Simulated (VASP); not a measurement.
# BaSrFeBiO6 (F-43m) in VASP: single point with LDA+U

Aim: the single point of BaSrFeBiO6 with LDA+U.

Everything below comes from runs of VASP 6.6.1. Logs are shortened: lines on timing, memory, paths and dates and some standing lists are left out, and cuts for length are marked.

**1. The cell of the first run**

Symmetry: F-43m, No. 216, cubic system. Conventional cell: a = 8.310 Å, b = 8.310 Å, c = 8.310 Å, α = 90.00°, β = 90.00°, γ = 90.00°. Within 3.9 Å of Ba (site symmetry -43m) lie 12 O at 2.94 Å and 4 Fe at 3.60 Å and 4 Bi at 3.60 Å. Within 3.9 Å of Sr (site symmetry -43m) lie 12 O at 2.94 Å and 4 Fe at 3.60 Å and 4 Bi at 3.60 Å. Within 2.7 Å of Fe (site symmetry -43m) lie 6 O at 2.03 Å. Bi (site symmetry -43m) has 6 O at 2.13 Å within 2.8 Å. Within 2.7 Å of O (site symmetry 2mm) lie 1 Fe at 2.03 Å and 1 Bi at 2.13 Å.

**2. Single point, LDA+U, collinear spin, ferromagnetic start**

INCAR reads:

```
SYSTEM = BaSrFeBiO6
PREC = Accurate
ENCUT = 520
EDIFF = 1E-6
ISMEAR = -1
SIGMA = 0.05
LREAL = .FALSE.
LASPH = .TRUE.
NELM = 150
ALGO = Normal
ISIF = 2
LWAVE = .FALSE.
LCHARG = .FALSE.
ISPIN = 2
MAGMOM = 0 0 4.01 0.02 0.11 0.11 0.11 0.11 0.11 0.11
LORBIT = 11
LMAXMIX = 4
LDAU = .TRUE.
LDAUTYPE = 2
LDAUL = -1 -1 2 -1 -1
LDAUU = 0 0 2.25 0 0
LDAUJ = 0 0 0 0 0
LDAUPRINT = 1
NBANDS = 54
```

KPOINTS reads:

```
Automatic mesh
0
G
  6 6 6
  0 0 0
```

POSCAR reads:

```
BaSrFeBiO6
1.0
    0.0000000000      4.1551633000      4.1551633000
    4.1551633000      0.0000000000      4.1551633000
    4.1551633000      4.1551633000      0.0000000000
Ba Sr Fe Bi O
1 1 1 1 6
Direct
    0.7500000000      0.7500000000      0.7500000000
    0.2500000000      0.2500000000      0.2500000000
    0.5000000000      0.5000000000      0.5000000000
    0.0000000000      0.0000000000      0.0000000000
    0.7439512300      0.2560487700      0.2560487700
    0.2560487700      0.7439512300      0.7439512300
    0.7439512300      0.7439512300      0.2560487700
    0.2560487700      0.2560487700      0.7439512300
    0.2560487700      0.7439512300      0.2560487700
    0.7439512300      0.2560487700      0.7439512300
```

Potentials or basis: VASP PAW LDA potentials, release 64 (Ba_sv, Sr_sv, Fe, Bi_d, O).

On the command line:

```
$ cat potpaw_LDA.64/Ba_sv/POTCAR potpaw_LDA.64/Sr_sv/POTCAR potpaw_LDA.64/Fe/POTCAR potpaw_LDA.64/Bi_d/POTCAR potpaw_LDA.64/O/POTCAR > POTCAR
$ mpirun -np 1 vasp_std > vasp.out
```

OUTCAR:

```text
SYSTEM = BaSrFeBiO6
   PREC = Accurate
   ENCUT = 520
   EDIFF = 1E-6
   ISMEAR = -1
   LREAL = .FALSE.
   LASPH = .TRUE.
   NELM = 150
   ISIF = 2
   ISPIN = 2
   LORBIT = 11

 ion  position               nearest neighbor table
   1  0.750  0.750  0.750-   6 2.94   8 2.94   9 2.94   5 2.94   8 2.94  10 2.94   5 2.94   7 2.94
                             9 2.94   6 2.94   7 2.94  10 2.94   3 3.60   4 3.60   3 3.60   3 3.60
   2  0.250  0.250  0.250-   5 2.94   8 2.94   9 2.94   6 2.94   8 2.94  10 2.94   6 2.94   7 2.94
                             9 2.94   5 2.94   7 2.94  10 2.94   3 3.60   4 3.60   4 3.60   3 3.60
   3  0.500  0.500  0.500-   5 2.03   6 2.03   7 2.03   8 2.03   9 2.03  10 2.03   2 3.60   2 3.60
                             1 3.60   2 3.60   2 3.60   1 3.60   1 3.60   1 3.60
   4  0.000  0.000  0.000-   5 2.13   6 2.13   7 2.13   8 2.13   9 2.13  10 2.13   1 3.60   1 3.60
                             1 3.60   2 3.60   1 3.60   2 3.60   2 3.60   2 3.60
   5  0.744  0.256  0.256-   3 2.03   4 2.13   2 2.94   2 2.94   1 2.94   1 2.94
   6  0.256  0.744  0.744-   3 2.03   4 2.13   1 2.94   2 2.94   2 2.94   1 2.94
   7  0.744  0.744  0.256-   3 2.03   4 2.13   1 2.94   2 2.94   2 2.94   1 2.94
   8  0.256  0.256  0.744-   3 2.03   4 2.13   2 2.94   2 2.94   1 2.94   1 2.94
   9  0.256  0.744  0.256-   3 2.03   4 2.13   2 2.94   2 2.94   1 2.94   1 2.94
  10  0.744  0.256  0.744-   3 2.03   4 2.13   1 2.94   2 2.94   2 2.94   1 2.94

  LATTYP: Found a face centered cubic cell.
 ALAT       =     8.3103266000

  Lattice vectors:

 A1 = (   0.0000000000,   4.1551633000,   4.1551633000)
 A2 = (   4.1551633000,   0.0000000000,   4.1551633000)
 A3 = (   4.1551633000,   4.1551633000,   0.0000000000)

Analysis of symmetry for initial positions (statically):
=====================================================================
 Subroutine PRICEL returns:
 Original cell was already a primitive cell.

 Routine SETGRP: Setting up the symmetry group for a
 face centered cubic supercell.

 Subroutine GETGRP returns: Found 24 space group operations
 (whereof 24 operations were pure point group operations)
 out of a pool of 48 trial point group operations.

The static configuration has the point symmetry T_d .

Analysis of symmetry for dynamics (positions and initial velocities):
=====================================================================
 Subroutine PRICEL returns:
 Original cell was already a primitive cell.

 Routine SETGRP: Setting up the symmetry group for a
 face centered cubic supercell.

 Subroutine GETGRP returns: Found 24 space group operations
 (whereof 24 operations were pure point group operations)
 out of a pool of 48 trial point group operations.
[... 211 lines left out ...]
 fundamental gap:      0.0364293479
 Fermi energy:         3.4812020568

 spin component 1

 k-point     1 :       0.0000    0.0000    0.0000
  band No.  band energies     occupation
      1     -30.1135      1.00000
      2     -21.8827      1.00000
      3     -19.1958      1.00000
      4     -19.1958      1.00000
      5     -18.7819      1.00000
      6     -18.7819      1.00000
[... 853 lines left out ...]
     50      10.6808      0.00000
     51      10.8581      0.00000
 Fermi energy:         3.4812020568

 spin component 2

 k-point     1 :       0.0000    0.0000    0.0000
  band No.  band energies     occupation
      1     -30.1128      1.00000
      2     -21.8797      1.00000
      3     -19.1617      1.00000
      4     -19.1617      1.00000
      5     -18.7623      1.00000
      6     -18.7623      1.00000
[... 853 lines left out ...]
     50      10.7185      0.00000
     51      10.9619      0.00000
 [bands above 51 left out]

------------------------ aborting loop because EDIFF is reached ----------------------------------------

  FORCE on cell =-STRESS in cart. coord.  units (eV):
  Direction    XX          YY          ZZ          XY          YZ          ZX
  --------------------------------------------------------------------------------------
  -------------------------------------------------------------------------------------
  Total       -8.8613127     -8.8613127     -8.8613127      0.0000000     -0.0000000     -0.0000000
  in kB      -98.9496722    -98.9496722    -98.9496722      0.0000000     -0.0000000     -0.0000000
  external PRESSURE =     -98.9496722 kB  Pullay stress =       0.0000000 kB

 VOLUME and BASIS-vectors are now :
 -----------------------------------------------------------------------------
  energy-cutoff  :      520.00
  volume of cell :      143.48
      direct lattice vectors                 reciprocal lattice vectors
     0.000000000  4.155163300  4.155163300    -0.120332214  0.120332214  0.120332214
     4.155163300  0.000000000  4.155163300     0.120332214 -0.120332214  0.120332214
     4.155163300  4.155163300  0.000000000     0.120332214  0.120332214 -0.120332214

 POSITION                                       TOTAL-FORCE (eV/Angst)
 -----------------------------------------------------------------------------------
      6.23274      6.23274      6.23274         0.000000      0.000000      0.000000
      2.07758      2.07758      2.07758         0.000000      0.000000      0.000000
      4.15516      4.15516      4.15516         0.000000     -0.000000      0.000000
      0.00000      0.00000      0.00000         0.000000     -0.000000      0.000000
      2.12785      4.15516      4.15516         0.229945      0.000000      0.000000
      6.18248      4.15516      4.15516        -0.229945      0.000000      0.000000
      4.15516      4.15516      6.18248         0.000000      0.000000     -0.229945
      4.15516      4.15516      2.12785         0.000000      0.000000      0.229945
      4.15516      2.12785      4.15516         0.000000      0.229945      0.000000
      4.15516      6.18248      4.15516         0.000000     -0.229945      0.000000
 -----------------------------------------------------------------------------------
    total drift:                                0.000000      0.000000     -0.000000

  FREE ENERGIE OF THE ION-ELECTRON SYSTEM (eV)
  ---------------------------------------------------
  free  energy   TOTEN  =       -69.3923473899 eV

  energy  without entropy=      -69.3804424528  energy(sigma->0) =      -69.38639492

 total charge

# of ion       s       p       d       tot
------------------------------------------
    1        1.999   5.619   0.275   7.892
    2        1.991   5.753   0.150   7.895
    3        0.356   0.501   5.846   6.703
    4        1.346   1.177  10.230  12.753
    5        1.557   3.384   0.000   4.942
    6        1.557   3.384   0.000   4.942
    7        1.557   3.384   0.000   4.942
    8        1.557   3.384   0.000   4.942
    9        1.557   3.384   0.000   4.942
   10        1.557   3.384   0.000   4.942
--------------------------------------------------
tot         15.036  33.355  16.501  64.893

 magnetization (x)

# of ion       s       p       d       tot
------------------------------------------
    1        0.000   0.002   0.000   0.002
    2        0.000   0.000  -0.000   0.001
    3        0.013   0.028   3.892   3.932
    4        0.021   0.037   0.011   0.069
    5        0.008   0.096   0.000   0.104
    6        0.008   0.096   0.000   0.104
    7        0.008   0.096   0.000   0.104
    8        0.008   0.096   0.000   0.104
    9        0.008   0.096   0.000   0.104
   10        0.008   0.096   0.000   0.104
--------------------------------------------------
tot          0.081   0.643   3.902   4.626
```

OSZICAR:

```text
N       E                     dE             d eps       ncg     rms          rms(c)
DAV:   1     0.911147643505E+03    0.91115E+03   -0.36853E+04  3456   0.157E+03
[... 14 lines left out ...]
DAV:  16    -0.693935352602E+02    0.46006E-02   -0.34346E-03  5072   0.907E-01    0.531E-01
DAV:  17    -0.693922601974E+02    0.12751E-02   -0.17643E-03  5176   0.536E-01    0.362E-01
DAV:  18    -0.693922621209E+02   -0.19235E-05   -0.64971E-04  5168   0.290E-01    0.202E-01
DAV:  19    -0.693923405506E+02   -0.78430E-04   -0.12395E-04  5024   0.102E-01    0.748E-02
DAV:  20    -0.693923501443E+02   -0.95938E-05   -0.18115E-05  5328   0.528E-02    0.366E-02
DAV:  21    -0.693923483684E+02    0.17760E-05   -0.55566E-06  4408   0.256E-02    0.161E-02
DAV:  22    -0.693923473899E+02    0.97849E-06   -0.13669E-06  3040   0.124E-02
   1 F= -.69392347E+02 E0= -.69386395E+02  d E =-.119049E-01  mag=     4.8062
```

stdout:

```text
POSCAR found type information on POSCAR BaSrFeBiO
 POSCAR found :  5 types and      10 ions
 scaLAPACK will be used
 LDA part: xc-table for (Slater(with rela. corr.)+CA(PZ))
 , standard interpolation
 POSCAR, INCAR and KPOINTS ok, starting setup
 FFT: planning ... GRIDC
 FFT: planning ... GRID_SOFT
 FFT: planning ... GRID
 WAVECAR not read
 entering main loop
```

Wall time 6.7 min (1 thread of Intel Xeon Platinum 8488C (Sapphire Rapids), shared host); peak memory 0.41 GiB.

What came out:

```
Free energy                                           : -69.3923 eV
Pressure                                              : -9.9 GPa
Largest force                                         : 0.230 eV/Å
Net moment                                            : 4.81 μB per cell
Site moments                                          : Ba +0.00; Sr +0.00; Fe +3.93; Bi +0.07; O +0.10 μB
Valence electrons inside the program's atomic spheres : Ba 7.89; Sr 7.89; Fe 6.70; Bi 12.75; O 4.94
```

Forces on the atoms (eV/Å):
```
Ba   0.000  0.000  0.000
Sr   0.000  0.000  0.000
Fe   0.000  0.000  0.000
Bi   0.000  0.000  0.000
O    0.230  0.000  0.000
O   -0.230  0.000  0.000
O    0.000  0.000 -0.230
O    0.000  0.000  0.230
O    0.000  0.230  0.000
O    0.000 -0.230  0.000
```

Eigenvalues of the final occupation matrices:
```tsv
site	spin	trace	eigenvalues
site 3 d	1	4.88	0.97 0.97 0.97 0.98 0.98
site 3 d	2	0.99	0.13 0.13 0.13 0.30 0.30
```

Caveat: spin-orbit coupling is left out, which moves the levels of the heavy elements; a cell with one magnetic atom can't hold antiferromagnetic order, which such compounds often take. The state reached can hang on the start; a lower one may exist.
